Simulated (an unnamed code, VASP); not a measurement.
# H19C13O12 (amorphous polycarbonate of ethylene at 300 K): VASP beside the unnamed code

Aim: how closely do two programs agree when they are given the same cell, functional and k mesh? The cell is taken from a series of runs on this material, whose earlier steps may have relaxed, scaled, displaced or heated it; both programs get it as it stands.

Calculated with the unnamed code; plane waves, with VASP 6.6.1 beside it; PBE with D3(BJ).

## 1. Set-up

The cell holds 176 atoms: 52 C, 48 O and 76 H. Its edges and angles: a = 11.462 Å, b = 11.462 Å, c = 11.462 Å, α = 90.0°, β = 90.0°, γ = 90.0°. As first built, before any earlier steps moved the atoms or strained the cell (in the runner's words): 2 polycarbonate of ethylene chains of 8 units placed at random, at 1.62 g/cm^3; overlaps pushed apart, then 20 ps at 800 K with MMFF94 bonds, angles, torsions, charges and radii (Halgren, J. Comput. Chem. 17, 490 (1996)) in harmonic and 12-6 forms; charges of ions scaled by 0.8. Snapshot after 30 ps at 300 K and fixed volume.

## 2. VASP: single point, PBE with D3(BJ)

A single point takes one fixed geometry, so differences don't come from the geometry; what else differs is listed under the comparison.

Lines of VASP's logs that name or quote its potential files are left out.

The input, INCAR:

```
SYSTEM = H19C13O12
PREC = Accurate
ENCUT = 600
EDIFF = 1E-06
NELM = 120
ISMEAR = 0
SIGMA = 0.01
LREAL = Auto
ALGO = Normal
GGA = PE
IVDW = 12
NBANDS = 409
LORBIT = 11
LWAVE = .FALSE.
LCHARG = .FALSE.
ISIF = 2
LASPH = .TRUE.
GGA_COMPAT = .FALSE.
EFERMI = MIDGAP
```

The input, POSCAR:

```
H19C13O12
1.0
   11.4621200000      0.0000000000      0.0000000000
    0.0000000000     11.4621200000      0.0000000000
    0.0000000000      0.0000000000     11.4621200000
C O H
52 48 76
Direct
    0.4744800000      0.2832700000      0.1852300000
    0.3538900000      0.3895600000      0.3030300000
    0.2445000000      0.5353000000      0.3915100000
    0.2526400000      0.5839700000      0.5151500000
    0.1216400000      0.4497400000      0.6077300000
    0.0023500000      0.3314200000      0.7193900000
    0.9004500000      0.3029200000      0.6399900000
    0.7981700000      0.1540400000      0.7354700000
    0.9121200000      0.9802300000      0.7456500000
    0.8501000000      0.9135400000      0.6506000000
    0.9971800000      0.8154100000      0.5363000000
    0.1558400000      0.9356500000      0.4880400000
    0.1813900000      0.0641400000      0.5103100000
    0.3129100000      0.1903400000      0.5947000000
    0.3990200000      0.3289600000      0.7002300000
    0.5093700000      0.3590100000      0.7773800000
    0.5467300000      0.4767400000      0.9444100000
    0.5818800000      0.6016400000      0.0993600000
    0.4892100000      0.6535400000      0.1739300000
    0.4652000000      0.7415700000      0.3547300000
    0.4684300000      0.8718800000      0.5055300000
    0.5565900000      0.9530000000      0.5626500000
    0.6147700000      0.1359900000      0.5051500000
    0.6591900000      0.3273400000      0.4459300000
    0.6367800000      0.4490500000      0.4959100000
    0.6940000000      0.5494600000      0.4375600000
    0.9840200000      0.2458300000      0.3423900000
    0.8662900000      0.0834700000      0.3250300000
    0.7610300000      0.9173400000      0.2691200000
    0.6978300000      0.9615000000      0.1640100000
[... 140 atom lines left out ...]
    0.6326900000      0.5783300000      0.7098500000
    0.8716600000      0.6864200000      0.7986600000
    0.8650400000      0.5819700000      0.6889000000
    0.7844500000      0.5529400000      0.9389900000
    0.7816800000      0.4342000000      0.8349700000
    0.9081200000      0.5080800000      0.8920000000
```

The input, KPOINTS:

```
Automatic mesh
0
Gamma
1 1 1
0 0 0
```

PAW data sets: C, O and H (PBE family, release 64).

The run is started by

```bash
> export OMP_NUM_THREADS=3
> mpirun -np 1 vasp_gam
```

Numbers of over 12 decimals in the logs are rounded to 6 here.

What it wrote:

```text
[banner, memory and clock lines left out]
running    1 mpi-ranks, on    1 nodes
[...]
Offloading initialized ...    1 GPUs detected
[...]
LDA part: xc-table for (Slater+PW92), standard interpolation
 POSCAR, INCAR and KPOINTS ok, starting setup
[...]
entering main loop
       N       E                     dE             d eps       ncg     rms          rms(c)
DAV:   1     0.493185912213E+04    0.49319E+04   -0.35792E+05   826   0.153E+03
DAV:   2    -0.661277092614E+03   -0.55931E+04   -0.52979E+04  1011   0.354E+02
DAV:   3    -0.112881895470E+04   -0.46754E+03   -0.46263E+03  1004   0.104E+02
DAV:   4    -0.113875020656E+04   -0.99313E+01   -0.98846E+01  1020   0.162E+01
[...]
DAV:  16    -0.106124238146E+04    0.42779E-04   -0.48968E-05  1004   0.362E-02    0.103E-02
DAV:  17    -0.106124238575E+04   -0.42919E-05   -0.83343E-05  1004   0.203E-02    0.101E-02
DAV:  18    -0.106124238550E+04    0.25708E-06   -0.79386E-06   980   0.634E-03
   1 F= -.10728249E+04 E0= -.10728249E+04  d E =0.000000E+00
```

Hardware: 1 × NVIDIA H100 80GB HBM3 (shared with other runs) with 1 MPI rank × 3 threads of AMD EPYC 7R13 (Zen 3), shared host.

Parts of OUTCAR (step 2):

```text
  FREE ENERGIE OF THE ION-ELECTRON SYSTEM (eV)
  ---------------------------------------------------
  free  energy   TOTEN  =     -1072.8248737381 eV

  energy  without entropy=    -1072.8248737381  energy(sigma->0) =    -1072.82487374
```

The run ends at a pressure of 3.60 GPa, with forces up to 4.2 eV/Å.

## 3. The unnamed code: single point, PBE with D3(BJ)

The unnamed code runs on its default PAW (the set named soft_2) files.

The same cell, functional and mesh now go to the unnamed code, which takes its cutoff from its data sets.

The input, input.yaml:

```yaml
crystal:
  lattice:
    - [11.46212, 0.0, 0.0]
    - [0.0, 11.46212, 0.0]
    - [0.0, 0.0, 11.46212]
  atoms:
    - { symbol: C, position: [0.47448, 0.28327, 0.18523] }
    - { symbol: O, position: [0.46286, 0.36721, 0.2675] }
    - { symbol: C, position: [0.35389, 0.38956, 0.30303] }
    - { symbol: O, position: [0.27283, 0.34176, 0.25366] }
    - { symbol: O, position: [0.35609, 0.49288, 0.36038] }
    - { symbol: C, position: [0.2445, 0.5353, 0.39151] }
    - { symbol: C, position: [0.25264, 0.58397, 0.51515] }
    - { symbol: O, position: [0.23691, 0.48606, 0.60133] }
    - { symbol: C, position: [0.12164, 0.44974, 0.60773] }
    - { symbol: O, position: [0.04074, 0.49401, 0.55431] }
    - { symbol: O, position: [0.11319, 0.34568, 0.66772] }
    - { symbol: C, position: [0.00235, 0.33142, 0.71939] }
    - { symbol: C, position: [0.90045, 0.30292, 0.63999] }
    - { symbol: O, position: [0.80005, 0.26633, 0.70666] }
    - { symbol: C, position: [0.79817, 0.15404, 0.73547] }
    - { symbol: O, position: [0.70976, 0.11131, 0.78037] }
    - { symbol: O, position: [0.90229, 0.10073, 0.71652] }
    - { symbol: C, position: [0.91212, 0.98023, 0.74565] }
    - { symbol: C, position: [0.8501, 0.91354, 0.6506] }
    - { symbol: O, position: [0.91666, 0.80823, 0.62674] }
    - { symbol: C, position: [0.99718, 0.81541, 0.5363] }
    - { symbol: O, position: [0.0097, 0.74884, 0.4538] }
    - { symbol: O, position: [0.06443, 0.90846, 0.56407] }
    - { symbol: C, position: [0.15584, 0.93565, 0.48804] }
    - { symbol: C, position: [0.18139, 0.06414, 0.51031] }
    - { symbol: O, position: [0.27553, 0.07972, 0.59683] }
    - { symbol: C, position: [0.31291, 0.19034, 0.5947] }
    - { symbol: O, position: [0.2759, 0.26219, 0.52684] }
    - { symbol: O, position: [0.38056, 0.20854, 0.68727] }
    - { symbol: C, position: [0.39902, 0.32896, 0.70023] }
[... 140 atom lines left out ...]
    - { symbol: H, position: [0.63269, 0.57833, 0.70985] }
    - { symbol: H, position: [0.87166, 0.68642, 0.79866] }
    - { symbol: H, position: [0.86504, 0.58197, 0.6889] }
    - { symbol: H, position: [0.78445, 0.55294, 0.93899] }
    - { symbol: H, position: [0.78168, 0.4342, 0.83497] }
    - { symbol: H, position: [0.90812, 0.50808, 0.892] }
kpoints:
  mp_grid: { grid: [1, 1, 1] }
hamiltonian:
  xc: pbe
  dispersion: d3bj
scf:
  occupations: { method: fixed }
output:
  forces: true
  stress: true
  populations: true
  dos:
    method: { smearing: { sigma: 0.08 } }
    de: 0.1
    projected: { site_lists: { C: [C], H: [H], O: [O] } }
  eigenvalues: true
  write_density: true
  write_potential: true
  volumetric_format: npy
```

The run is started by

```bash
> dft run input.yaml --threads 8 --pin off --max-ram 15872MiB --backend cpu --events-out ev --progress --plain --runs-dir out
```

What it wrote:

```text
Engine: dft, aarch64-unknown-linux-gnu
Pseudopotentials: kind: paw
Pseudopotential: C, paw, valence charge 4, recommended cutoff 420 eV (normal), C.paw
Pseudopotential: O, paw, valence charge 6, recommended cutoff 420 eV (normal), O.paw
Pseudopotential: H, paw, valence charge 1, recommended cutoff 420 eV (normal), H.paw
Functional definition: PBE
  parameter kappa = 0.804
  parameter beta = 0.066725
  exchange = pbe_x(kappa = kappa, mu = beta*pi^2/3)
  correlation = pbe_c(beta = beta)
Crystal: 176 atoms, lattice volume = 1505.896 Å³
Basis set: ecut = 420 eV, 29423 PW (Γ), exchange–correlation on 160×160×160 points (8 copies of the dense FFT grid, shifted against one another)
Bands: 462, of which v1, the nominal top of the filled ones, is band 286 counted from 1 (285 counted from 0)
Symmetry: 1 space group operations
Space group: P1 (ITA 1), of the structure as read, at distance tolerance 1.1e-4 Å
k-points: 1
Non-local potential: C, projectors of the file, l = 0: 2, l = 1: 2, l = 2: 1
Non-local potential: O, projectors of the file, l = 0: 2, l = 1: 2, l = 2: 1
Non-local potential: H, projectors of the file, l = 0: 2, l = 1: 1
PAW form: soft (Blöchl's): semilocal exchange-correlation on the pseudo side does not see the compensation charge
PAW one-centre angular grid: C, 110 points (default); XC on 64 Gauss nodes
PAW one-centre angular grid: O, 110 points (default); XC on 64 Gauss nodes
PAW one-centre angular grid: H, 110 points (default); XC on 64 Gauss nodes
Initial density: superposition of atomic densities (neutral atoms: chi_scale 0, normalization atom), corrected by the library's trained network
Initial wavefunctions: pseudopotential atomic-orbital guess
Functional: x = pbe(κ = 0.804, μ = 0.219515), c = pbe(β = 0.066725)
SCF iter   1: F=—  HF=-41472.215510 eV  |F-HF|=—  |Δ(HF+E_count)|=         —  Δρ=6.01e-3  dr2=7.78e-1  ethr=1.77e-3  ⟨swp⟩=5.0  Hψ=1586  notcnv=0  defer=173
preconditioner: auto → Resta (q_TF=auto, 2.322 Å⁻¹)  ε∞=2.7  [insulator: Δε(μ)=5.075 eV  Ē_g=17.627 eV  n_scr=304 (ndim 8)  ℏωp=22.9 eV  f_vac=0.143  ε∞_Penn≈2.7]
SCF iter   2: F=—  HF=-41472.043967 eV  |F-HF|=—  |Δ(HF+E_count)|=   1.72e-1  Δρ=3.12e-3  dr2=1.56e-1  ethr=1.36e-4  ⟨swp⟩=2.0  Hψ=773  notcnv=0  defer=174
SCF iter   3: F=—  HF=-41472.023017 eV  |F-HF|=—  |Δ(HF+E_count)|=   2.09e-2  Δρ=1.75e-3  dr2=5.37e-2  ethr=2.72e-5  ⟨swp⟩=3.0  Hψ=582  notcnv=0  defer=174
SCF iter   4: F=—  HF=-41472.013294 eV  |F-HF|=—  |Δ(HF+E_count)|=   9.72e-3  Δρ=5.91e-4  dr2=6.58e-3  ethr=9.38e-6  ⟨swp⟩=2.0  Hψ=581  notcnv=0  defer=174
SCF iter   5: F=—  HF=-41472.012427 eV  |F-HF|=—  |Δ(HF+E_count)|=   8.67e-4  Δρ=2.18e-4  dr2=7.97e-4  ethr=1.15e-6  ⟨swp⟩=2.0  Hψ=541  notcnv=0  defer=174
SCF iter   6: F=—  HF=-41472.012481 eV  |F-HF|=—  |Δ(HF+E_count)|=   5.36e-5  Δρ=1.35e-4  dr2=2.27e-4  ethr=1.39e-7  ⟨swp⟩=2.0  Hψ=579  notcnv=0  defer=172
SCF iter   7: F=—  HF=-41472.012468 eV  |F-HF|=—  |Δ(HF+E_count)|=   1.34e-5  Δρ=3.19e-5  dr2=1.23e-5  ethr=3.97e-8  ⟨swp⟩=2.0  Hψ=579  notcnv=0  defer=169
SCF iter   8: F=—  HF=-41472.012669 eV  |F-HF|=—  |Δ(HF+E_count)|=   2.01e-4  Δρ=1.87e-5  dr2=4.40e-6  ethr=2.14e-9  ⟨swp⟩=2.0  Hψ=746  notcnv=0  defer=169
SCF iter   9: F=—  HF=-41472.012669 eV  |F-HF|=—  |Δ(HF+E_count)|=   1.54e-7  Δρ=4.76e-6  dr2=2.69e-7  ethr=7.69e-10  ⟨swp⟩=2.0  Hψ=578  notcnv=0  defer=169
SCF iter  10: F=-41472.012669 eV  HF=-41472.012669 eV  |F-HF|=9.74e-9  |Δ(HF+E_count)|=   1.85e-7  Δρ=1.81e-6  dr2=4.35e-8  ethr=1.75e-11  ⟨swp⟩=20.0  Hψ=4182  notcnv=0
SCF 1 converged in 10 iterations: F = -41472.012669 eV  dr2 = 4.35e-8
  greatest PAW one-centre occupation: 0.882 electrons in one spin orbital (limit 2), on the O atom at site 91 (counted from 0), in its partial waves of l = 0
SCF converged after 10 iterations
Free energy (F): -41472.012669 eV
Harris-Foulkes:  -41472.012669 eV  (|F-HF|=9.74e-9)
Internal energy: -41472.012669 eV  (E = F + TS)
E sigma→0 (E₀):  -41472.012669 eV
Fermi energy:    0.605972 eV
--- Per-component energies (eV) ---
  E_band       = -4014.200231
  E_kinetic    = 14235.153874
  E_local      = -41319.147275  (includes V_loc(G=0)·N_el)
  E_nonlocal   = 3854.578160
  E_hartree    = 14904.306992
  E_xc         = -6695.385460
  E_vxc        = -8456.130682  (∫ρ·V_xc dr)
  E_paw        = -12808.989652  (= ΣΔE_a)
  E_vpaw       = -2137.276495  (= ΣTr[D̂ρ^β])
  E_aug_tail   = 0.012874  (compensation charges beyond the density's cutoff)
  E_ewald      = -13630.958002
  E_disp       = -11.584179  (pairwise vdW)
  E_smearing   = -0.000000  (= −TS)
  E_closure    = 0.000000  (closes the sum)
  Σ components = -41472.012669   (vs F -41472.012669, Δ=0.00e0)
--- Forces (eV/Å), atoms counted from 1 ---
  atom   1  C      0.65474432    -4.07710814     0.13590998
  atom   2  O      0.86315992     1.93355055     2.58379956
  atom   3  C      0.60630384     0.89882085    -2.81482025
[...]
2.428550      -0.137150      -0.857562
       -0.137150       4.216003      -0.293062
       -0.857562      -0.293061       2.839987
  P = ⅓ Tr σ = 3.1615 GPa (31.615 kbar)
--- Band table (eV) ---
  k-point 0: bands = [... 282 lower, 0.4143, 0.4517, 0.5772, 0.6060, 5.6954, 5.7277, 5.8674, 5.9425, ... 172 higher]
--- Löwdin populations: 176 sites ---
  site symbol       q [e]
     0      C      4.2104
     1      O      6.2410
     2      C      3.2969
     3      O      6.4388
     4      O      6.2618
     5      C      4.0608
     6      C      4.0412
     7      O      6.2819
     8      C      3.3129
     9      O      6.4205
    10      O      6.2694
    11      C      4.0578
    12      C      4.0781
    13      O      6.2487
    14      C      3.3108
    15      O      6.4427
    16      O      6.2815
    17      C      4.0458
    18      C      4.0619
    19      O      6.3108
    20      C      3.3011
    21      O      6.3845
    22      O      6.2701
    23      C      4.0623
[...]
168      H      0.7745
   169      H      0.8252
   170      H      0.8218
   171      H      0.8190
   172      H      0.8162
   173      H      0.8234
   174      H      0.8309
   175      H      0.8123
  spilling = 0.011958 (of n_electrons = 572.000000)
```

Run time: 18 s. Hardware: 8 threads of Arm Neoverse V1, shared host; peak memory 2.2 GiB.

The column dr2 measures how far the density is from self-consistency, as an energy; F and HF (Harris–Foulkes) agree once it is small.

## 4. Side by side

Known differences besides the potentials themselves: fixed occupations in the unnamed code, narrow Gaussian smearing in VASP; the cutoff is 420 eV in the unnamed code and 600 eV in VASP (PREC = Accurate, projectors in real space). Total energies have different zeros and are not compared.

Both answers:

```csv
quantity,unnamed code,VASP,difference
pressure (GPa),3.16,3.60,-0.44
gap on the k mesh (eV),5.089,5.078,+0.012
```

Forces on 10 of the 176 atoms, those with the largest forces and the largest differences (eV/Å; atoms numbered as in POSCAR):

```csv
atom,"unnamed code x, y, z","VASP x, y, z"
C1,"0.655, -4.077, 0.136","0.714, -4.176, 0.017"
C13,"3.145, -0.182, -1.170","3.074, -0.210, -1.218"
C15,"1.936, 2.067, 2.159","1.976, 2.203, 2.195"
C30,"0.389, 3.909, 0.210","0.533, 3.931, 0.168"
C31,"-3.198, 2.310, 1.084","-3.258, 2.127, 0.938"
C44,"0.107, -2.643, 2.308","0.196, -2.721, 2.374"
O53,"0.863, 1.934, 2.584","0.956, 1.987, 2.625"
O72,"-2.338, 0.402, 0.347","-2.908, 0.452, 0.255"
O75,"0.390, -0.383, -0.834","0.864, -0.530, -0.803"
O78,"-2.083, 1.422, -0.475","-2.536, 1.799, -0.669"
```

The forces differ by 107 meV/Å r.m.s., which is 11.1 % of the r.m.s. force of 0.967 eV/Å (both taken over all components). A gap on the mesh is an upper bound, since the band edges may lie between its points.

## 5. Outcome

| Property | Result |
| --- | --- |
| r.m.s. force difference (single point, PBE with D3(BJ)) | 11 % of the r.m.s. force |

The r.m.s. force difference is 11 % of the r.m.s. force (single point, PBE with D3(BJ)), beyond the 3 % picked in this series as the mark of a large difference. What causes the difference of the single point, PBE with D3(BJ) pair stays open here. How closely two codes agree says nothing of how well the functional describes the real material.

[Lines on the potential files, build, host, timing and source positions are cut from VASP's logs without a mark.]

[Logs are printed without paths, hosts, clocks, repeated set-up lines and the standing remarks that a program may print on its own settings, such as how far it seeks lower states.]

[Hosts, paths, dates, database ids (printed as entryN), source tags and the programs' standing remarks are cut or masked in the printed files.]

[VASP runs that did not converge can be left out without a line of their own.]

[The MMFF94 radii named for the starting cell were scaled by 0.96; in molecules described by MMFF94, hydrogen bound to N, O or S took a small fixed 12-6 site in their place.]
